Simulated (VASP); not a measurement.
# LaNi2P2 (I4/mmm) in VASP: equation of state

How stiff is LaNi2P2 in PBE, and what volume does it want? The cell is scaled to several volumes.

Everything below comes from runs of VASP 6.6.1. Logs are shortened: lines on timing, memory, paths and dates and some standing lists are left out, and cuts for length are marked.

## Step 1: The structure

Symmetry: I4/mmm, No. 139, tetragonal system. The conventional cell has a = 4.007 Å, b = 4.007 Å, c = 9.632 Å, α = 90.00°, β = 90.00°, γ = 90.00°. Around La (site symmetry 4/mmm) lie 8 P at 3.07 Å and 8 Ni at 3.13 Å. Around Ni (site symmetry -4m2) lie 4 P at 2.34 Å. Around P (site symmetry 4mm) lie 4 Ni at 2.34 Å and 1 P at 2.39 Å.

## Step 2: Equation of state, PBE, collinear spin, ferromagnetic start, 14.54 Å³/atom (volume scaled by 0.94)

INCAR reads:

```
SYSTEM = LaNi2P2
ALGO = Normal
EDIFF = 1E-7
ENCUT = 520
GGA = PE
ISIF = 2
ISMEAR = -1
ISPIN = 2
LASPH = .True.
LCHARG = .False.
LMAXMIX = 6
LORBIT = 11
LREAL = .False.
LWAVE = .False.
MAGMOM = 0 1 1 0 0
NBANDS = 32
NELM = 100
PREC = Accurate
SIGMA = 0.05
```

KPOINTS reads:

```
k-points
0
Gamma
  9 9 9
  0 0 0
```

POSCAR reads:

```
LaNi2P2
1.0
   -1.9626007688      1.9626007688      4.7176866996
    1.9626007688     -1.9626007688      4.7176866996
    1.9626007688      1.9626007688     -4.7176866996
La Ni P
1 2 2
Direct
    0.0000000000      0.0000000000      0.0000000000
    0.2500000000      0.7500000000      0.5000000000
    0.7500000000      0.2500000000      0.5000000000
    0.6240000000      0.6240000000      0.0000000000
    0.3760000000      0.3760000000      0.0000000000
```

Potentials or basis: VASP PAW PBE potentials, release 64 (La, Ni, P).

Launch:

```bash
cat potpaw_PBE.64/La/POTCAR potpaw_PBE.64/Ni/POTCAR potpaw_PBE.64/P/POTCAR > POTCAR
mpirun -np 1 vasp_std > vasp.out
```

OUTCAR:

```text
SYSTEM = LaNi2P2
   EDIFF = 1E-7
   ENCUT = 520
   GGA = PE
   ISIF = 2
   ISMEAR = -1
   ISPIN = 2
   LASPH = .True.
   LORBIT = 11
   LREAL = .False.
   NELM = 100
   PREC = Accurate

 Found     75 irreducible k-points:

 Following reciprocal coordinates:
            Coordinates               Weight
  0.000000  0.000000  0.000000      1.000000
  0.111111  0.000000 -0.000000      8.000000
  0.222222  0.000000 -0.000000      8.000000
  0.333333  0.000000 -0.000000      8.000000
  0.444444  0.000000 -0.000000      8.000000
  0.111111  0.111111 -0.000000      8.000000
   k-points           NKPTS =     75   k-points in BZ     NKDIM =     75   number of bands    NBANDS=     32
   number of dos      NEDOS =    301   number of ions     NIONS =      5
   total plane-waves  NPLWV =  74088
   dimension x,y,z NGX =    42 NGY =   42 NGZ =   42
   dimension x,y,z NGXF=    84 NGYF=   84 NGZF=   84
   ions per type =               1   2   2
   NGX,Y,Z   is equivalent  to a cutoff of  12.76, 12.76, 12.76 a.u.
   NGXF,Y,Z  is equivalent  to a cutoff of  25.51, 25.51, 25.51 a.u.
 SYSTEM =  LaNi2P2
   PREC   = accura    normal or accurate (medium, high low for compatibility)
   ISTART =      0    job   : 0-new  1-cont  2-samecut
   ICHARG =      2    charge: 1-file 2-atom 10-const
   ISPIN  =      2    spin polarized calculation?
   LNONCOLLINEAR =      F non collinear calculations
   LSORBIT =      F    spin-orbit coupling
   LASPH  =      T    aspherical Exc in radial PAW
   ENCUT  =  520.0 eV  38.22 Ry    6.18 a.u.  10.18 10.18 10.18*2*pi/ulx,y,z
   NELM   =    100;   NELMIN=  2; NELMDL= -5     # of ELM steps
   EDIFF  = 0.1E-06   stopping-criterion for ELM
   LREAL  =      F    real-space projection
   EDIFFG = 0.1E-05   stopping-criterion for IOM
   NSW    =      0    number of steps for IOM
   IBRION =     -1    ionic relax: 0-MD 1-quasi-New 2-CG
   NFREE  =      0    steps in history (QN), initial steepest desc. (CG)
   ISIF   =      2    stress and relaxation
   ISYM   =      2    0-nonsym 1-usesym 2-fastsym
   POTIM  = 0.5000    time-step for ionic-motion
   TEBEG  =    0.0;   TEEND  =   0.0 temperature during run
   PSTRESS=    0.0 pullay stress
   NELECT =      41.0000    total number of electrons
   NUPDOWN=      -1.0000    fix difference up-down
   EMIN   =  10.00;   EMAX   =-10.00  energy-range for DOS
   EFERMI =   0.00;   METHOD = LEGACY
   ISMEAR =    -1;   SIGMA  =   0.05  broadening in eV -4-tet -1-fermi 0-gaus
   EFERMI_NEDOS =   21; number of points for ismear=-14 and -15
   IALGO  =     38    algorithm
   IMIX   =      4    mixing-type and parameters
     AMIX     =   0.40;   BMIX     =  1.00
     AMIX_MAG =   1.60;   BMIX_MAG =  1.00
  volume/ion in A,a.u.               =      14.54        98.10
  Fermi-wavevector in a.u.,A,eV,Ry     =   1.352649  2.556136 24.894026  1.829659
  Thomas-Fermi vector in A             =   2.479970
   LORBIT       =     11    0 simple, 1 ext, 2 COOP (PROOUT), +10 PAW based schemes
   GGA     = PE    functional components
   LHFCALC =     F    Hartree Fock is set to
   AEXX    =    0.0000 exact exchange contribution
   IVDW    =     0    specifies the selected vdW correction
   LEPSILON=     F    determine dielectric tensor
   LRPA    =     F    only Hartree local field effects (RPA)
 spin polarized calculation
  energy-cutoff  :      520.00
  volume of cell :       72.69
 maximum number of plane-waves:      2001
 NGX is ok and might be reduce to    42
   NGX = 21   NGY = 21   NGZ = 21

 number of electron      40.9999997 magnetization       0.0002155

 number of electron      40.9999997 magnetization      -0.0000132

 Free energy of the ion-electron system (eV)
  ---------------------------------------------------
  ext. energy  EPLUGINS =         0.00000000
  ---------------------------------------------------
  free energy    TOTEN  =       -31.49638455 eV

  energy without entropy =      -31.48285236  energy(sigma->0) =      -31.48961845

 E-fermi :  11.1377     XC(G=0): -12.0449

 val. band max:       11.1255617936   @ k =  -0.2222   0.4444   0.2222
 cond. band min:      11.1429944990   @ k =  -0.2222  -0.2222   0.1111
 fundamental gap:      0.0174327054
 Fermi energy:        11.1377211822

 spin component 1

 k-point     1 :       0.0000    0.0000    0.0000
  band No.  band energies     occupation
      1     -20.7916      1.00000
      2      -4.9000      1.00000
      3      -4.5679      1.00000
      4      -4.5679      1.00000
      5      -2.3869      1.00000
      6       1.3808      1.00000
[... 24 lines left out ...]
     31      15.2393      0.00000
     32      15.2766      0.00000

 k-point     2 :       0.1111    0.0000   -0.0000
  band No.  band energies     occupation
      1     -20.7848      1.00000
      2      -4.9018      1.00000
      3      -4.7688      1.00000
      4      -4.5534      1.00000
      5      -2.1147      1.00000
      6       1.2585      1.00000
[... 24 lines left out ...]
     31      15.1583      0.00000
     32      15.5038      0.00000

 k-point     3 :       0.2222    0.0000   -0.0000
  band No.  band energies     occupation
      1     -20.7676      1.00000
      2      -5.1897      1.00000
      3      -4.8704      1.00000
      4      -4.5160      1.00000
      5      -1.5196      1.00000
      6       0.9682      1.00000
[... 24 lines left out ...]
     31      15.2193      0.00000
     32      15.9615      0.00000

 k-point     4 :       0.3333    0.0000   -0.0000
  band No.  band energies     occupation
      1     -20.7478      1.00000
      2      -5.5450      1.00000
      3      -4.8482      1.00000
      4      -4.4728      1.00000
      5      -0.8754      1.00000
      6       0.6294      1.00000
[... 24 lines left out ...]
     31      14.9560      0.00000
     32      15.4008      0.00000

 k-point     5 :       0.4444    0.0000   -0.0000
  band No.  band energies     occupation
      1     -20.7349      1.00000
      2      -5.7447      1.00000
      3      -4.8291      1.00000
      4      -4.4441      1.00000
      5      -0.3846      1.00000
      6       0.3422      1.00000
[... 24 lines left out ...]
     31      14.8695      0.00000
     32      15.3492      0.00000

 k-point     6 :       0.1111    0.1111   -0.0000
  band No.  band energies     occupation
      1     -20.7778      1.00000
      2      -4.9435      1.00000
      3      -4.8072      1.00000
      4      -4.6440      1.00000
      5      -1.8500      1.00000
      6       1.0775      1.00000
[... 24 lines left out ...]
     31      15.0073      0.00000
     32      15.4912      0.00000

 [... further k-points ...]

 spin component 2

 k-point     1 :       0.0000    0.0000    0.0000
  band No.  band energies     occupation
      1     -20.7916      1.00000
      2      -4.9000      1.00000
      3      -4.5679      1.00000
      4      -4.5679      1.00000
      5      -2.3869      1.00000
      6       1.3808      1.00000
[... 24 lines left out ...]
     31      15.2393      0.00000
     32      15.2766      0.00000

 k-point     2 :       0.1111    0.0000   -0.0000
  band No.  band energies     occupation
      1     -20.7848      1.00000
      2      -4.9018      1.00000
      3      -4.7688      1.00000
      4      -4.5534      1.00000
      5      -2.1147      1.00000
      6       1.2585      1.00000
[... 24 lines left out ...]
     31      15.1583      0.00000
     32      15.5038      0.00000

 k-point     3 :       0.2222    0.0000   -0.0000
  band No.  band energies     occupation
      1     -20.7675      1.00000
      2      -5.1897      1.00000
      3      -4.8704      1.00000
      4      -4.5160      1.00000
      5      -1.5196      1.00000
      6       0.9682      1.00000
[... 24 lines left out ...]
     31      15.2193      0.00000
     32      15.9615      0.00000

 k-point     4 :       0.3333    0.0000   -0.0000
  band No.  band energies     occupation
      1     -20.7478      1.00000
      2      -5.5450      1.00000
      3      -4.8482      1.00000
      4      -4.4728      1.00000
      5      -0.8754      1.00000
      6       0.6294      1.00000
[... 24 lines left out ...]
     31      14.9561      0.00000
     32      15.4008      0.00000

 k-point     5 :       0.4444    0.0000   -0.0000
  band No.  band energies     occupation
      1     -20.7349      1.00000
      2      -5.7447      1.00000
      3      -4.8291      1.00000
      4      -4.4441      1.00000
      5      -0.3846      1.00000
      6       0.3422      1.00000
[... 24 lines left out ...]
     31      14.8695      0.00000
     32      15.3492      0.00000

 k-point     6 :       0.1111    0.1111   -0.0000
  band No.  band energies     occupation
      1     -20.7778      1.00000
      2      -4.9434      1.00000
      3      -4.8072      1.00000
      4      -4.6440      1.00000
      5      -1.8500      1.00000
      6       1.0775      1.00000
[... 24 lines left out ...]
     31      15.0073      0.00000
     32      15.4912      0.00000

 [... further k-points ...]

------------------------ aborting loop because EDIFF is reached ----------------------------------------

  FORCE on cell =-STRESS in cart. coord.  units (eV):
  Direction    XX          YY          ZZ          XY          YZ          ZX
  --------------------------------------------------------------------------------------
  -------------------------------------------------------------------------------------
  Total        4.2495430      4.2495430      3.6407270      0.0000000      0.0000000      0.0000000
  in kB       93.6698433     93.6698433     80.2501175      0.0000000      0.0000000      0.0000000
  external PRESSURE =      89.1966013 kB  Pullay stress =       0.0000000 kB

 VOLUME and BASIS-vectors are now :
 -----------------------------------------------------------------------------
  energy-cutoff  :      520.00
  volume of cell :       72.69
      direct lattice vectors                 reciprocal lattice vectors
    -1.962600769  1.962600769  4.717686700     0.000000000  0.254763989  0.105984147
     1.962600769 -1.962600769  4.717686700     0.254763989  0.000000000  0.105984147
     1.962600769  1.962600769 -4.717686700     0.254763989  0.254763989  0.000000000

 POSITION                                       TOTAL-FORCE (eV/Angst)
 -----------------------------------------------------------------------------------
      0.00000      0.00000      0.00000        -0.000000     -0.000000      0.000000
      1.96260     -0.00000      2.35884        -0.000000     -0.000000     -0.000000
     -0.00000      1.96260      2.35884        -0.000000     -0.000000      0.000000
      0.00000      0.00000      5.88767         0.000000      0.000000      0.442460
      0.00000      0.00000      3.54770         0.000000      0.000000     -0.442460
 -----------------------------------------------------------------------------------
    total drift:                               -0.000000     -0.000000      0.000000

  FREE ENERGIE OF THE ION-ELECTRON SYSTEM (eV)
  ---------------------------------------------------
  free  energy   TOTEN  =       -31.4963845521 eV

  energy  without entropy=      -31.4828523574  energy(sigma->0) =      -31.48961845

 total charge

# of ion       s       p       d       f       tot
--------------------------------------------------
    1        2.022   5.662   0.877   0.196   8.757
    2        0.454   0.561   8.491   0.000   9.506
    3        0.454   0.561   8.491   0.000   9.506
    4        1.006   1.470   0.000   0.000   2.477
    5        1.006   1.470   0.000   0.000   2.477
--------------------------------------------------
tot          4.943   9.724  17.859   0.196  32.722

 magnetization (x)

# of ion       s       p       d       f       tot
--------------------------------------------------
    1       -0.000   0.000   0.000   0.000   0.000
    2       -0.000  -0.000  -0.000   0.000  -0.000
    3       -0.000  -0.000  -0.000   0.000  -0.000
    4        0.000   0.000   0.000   0.000   0.000
    5        0.000   0.000   0.000   0.000   0.000
--------------------------------------------------
tot         -0.000   0.000  -0.000   0.000  -0.000
```

Wall time 9.1 min (1 thread of AMD EPYC 9R45 (Zen 5), shared host); peak memory 0.5 GiB.

Results:

| Item | Value |
| --- | --- |
| Free energy | -31.4964 eV |
| Pressure | 8.9 GPa |
| Largest force | 0.442 eV/Å |
| Band gap on the k mesh | none (metal or under the smearing width) |
| Net moment | 0.00 μB per cell |
| Valence electrons inside the program's atomic spheres | La 8.76; Ni 9.51; P 2.48 |

## Step 3: Equation of state, PBE, collinear spin, ferromagnetic start, 14.85 Å³/atom (volume scaled by 0.96)

INCAR reads:

```
PREC = Accurate ; ENCUT = 520
EDIFF = 1E-7 ; ISMEAR = -1
SIGMA = 0.05 ; LREAL = False
LASPH = True ; NELM = 100
ALGO = Normal ; ISIF = 2
LWAVE = False ; LCHARG = False
ISPIN = 2 ; MAGMOM = 0 1 1 0 0
LORBIT = 11 ; LMAXMIX = 6
GGA = PE ; NBANDS = 32
```

KPOINTS reads:

```
regular mesh
0
Gamma
  9 9 9
```

Changes to POSCAR since step 2:

```diff
@@ -2,5 +2,5 @@
 1.0
-   -1.9626007688      1.9626007688      4.7176866996
-    1.9626007688     -1.9626007688      4.7176866996
-    1.9626007688      1.9626007688     -4.7176866996
+   -1.9764223564      1.9764223564      4.7509109400
+    1.9764223564     -1.9764223564      4.7509109400
+    1.9764223564      1.9764223564     -4.7509109400
 La Ni P
```

Potentials or basis: VASP PAW PBE potentials, release 64 (La, Ni, P).

Launch:

```bash
cat potpaw_PBE.64/La/POTCAR potpaw_PBE.64/Ni/POTCAR potpaw_PBE.64/P/POTCAR > POTCAR
mpirun -np 1 vasp_std > vasp.out
```

Run time: 9.2 min. Hardware: 1 thread of AMD EPYC 9R45 (Zen 5), shared host; peak memory 0.5 GiB.

It converged, with:

```yaml
Free_energy: -31.5652 eV
Pressure: 5.4 GPa
Largest_force: 0.509 eV/Å
Band_gap_on_the_k_mesh: none (metal or under the smearing width)
Net_moment: 0.00 μB per cell
Valence_electrons_inside_the_program's_atomic_spheres: La 8.72; Ni 9.46; P 2.46
```

## Step 4: Equation of state, PBE, collinear spin, ferromagnetic start, 15.16 Å³/atom (volume scaled by 0.98)

INCAR reads:

```
PREC = Accurate
ENCUT = 520
EDIFF = 1E-7
ISMEAR = -1
SIGMA = 0.05
LREAL = False
LASPH = True
NELM = 100
ALGO = Normal
ISIF = 2
LWAVE = False
LCHARG = False
ISPIN = 2
MAGMOM = 0 1 1 0 0
LORBIT = 11
LMAXMIX = 6
GGA = PE
NBANDS = 32
```

KPOINTS reads:

```
Automatic mesh
0
Gamma
  9 9 9
```

Changes to POSCAR since step 3:

```diff
@@ -2,5 +2,5 @@
 1.0
-   -1.9764223564      1.9764223564      4.7509109400
-    1.9764223564     -1.9764223564      4.7509109400
-    1.9764223564      1.9764223564     -4.7509109400
+   -1.9900532861      1.9900532861      4.7836768784
+    1.9900532861     -1.9900532861      4.7836768784
+    1.9900532861      1.9900532861     -4.7836768784
 La Ni P
```

Launch:

```bash
cat potpaw_PBE.64/La/POTCAR potpaw_PBE.64/Ni/POTCAR potpaw_PBE.64/P/POTCAR > POTCAR
mpirun -np 1 vasp_std > vasp.out
```

Run time: 9.6 min. Hardware: 1 thread of AMD EPYC 9R45 (Zen 5), shared host; peak memory 0.51 GiB.

Results (log left out):

```
Free energy                                           : -31.6015 eV
Pressure                                              : 2.2 GPa
Largest force                                         : 0.570 eV/Å
Band gap on the k mesh                                : none (metal or under the smearing width)
Net moment                                            : 0.00 μB per cell
Valence electrons inside the program's atomic spheres : La 8.69; Ni 9.43; P 2.46
```

## Step 5: Equation of state, PBE, collinear spin, ferromagnetic start, 15.77 Å³/atom (volume scaled by 1.02)

INCAR reads:

```
SYSTEM = LaNi2P2
ALGO = Normal
EDIFF = 1E-7
ENCUT = 520
GGA = PE
ISIF = 2
ISMEAR = -1
ISPIN = 2
LASPH = .True.
LCHARG = .False.
LMAXMIX = 6
LORBIT = 11
LREAL = .False.
LWAVE = .False.
MAGMOM = 0 1 1 0 0
NBANDS = 32
NELM = 120
PREC = Accurate
SIGMA = 0.05
```

KPOINTS reads:

```
k-points
0
Gamma
  9 9 9
  0 0 0
```

Changes to POSCAR since step 4:

```diff
@@ -2,5 +2,5 @@
 1.0
-   -1.9900532861      1.9900532861      4.7836768784
-    1.9900532861     -1.9900532861      4.7836768784
-    1.9900532861      1.9900532861     -4.7836768784
+   -2.0167685986      2.0167685986      4.8478949692
+    2.0167685986     -2.0167685986      4.8478949692
+    2.0167685986      2.0167685986     -4.8478949692
 La Ni P
```

Launch:

```bash
cat potpaw_PBE.64/La/POTCAR potpaw_PBE.64/Ni/POTCAR potpaw_PBE.64/P/POTCAR > POTCAR
mpirun -np 1 vasp_std > vasp.out
```

Wall time 10 min (1 thread of AMD EPYC 9R45 (Zen 5), shared host); peak memory 0.51 GiB.

Results (log left out):

```yaml
Free_energy: -31.5905 eV
Pressure: -3.2 GPa
Largest_force: 0.675 eV/Å
Band_gap_on_the_k_mesh: none (metal or under the smearing width)
Net_moment: 0.00 μB per cell
Valence_electrons_inside_the_program's_atomic_spheres: La 8.63; Ni 9.36; P 2.44
```

## Step 6: Equation of state, PBE, collinear spin, ferromagnetic start

Potentials or basis: VASP PAW PBE potentials, release 64 (La, Ni, P).

This step only gathers the single runs of the series.

What came out:

* Equilibrium volume: 15.39 Å³/atom
* Bulk modulus at fixed shape and positions: 136 GPa
* Pressure derivative of the bulk modulus: 4.7 (rough: it moves with the points fitted)

Energy against volume, from the lowest point:
| volume (Å³/atom) | energy (meV/atom) |
| --- | --- |
| 14.537 | 22.51 |
| 14.847 | 8.75 |
| 15.156 | 1.48 |
| 15.465 | 0.00 |
| 15.774 | 3.68 |

Caveat: the cell was scaled at fixed shape and fractional positions, which overstates the stiffness of a crystal with free parameters, most of all of layers and chains.
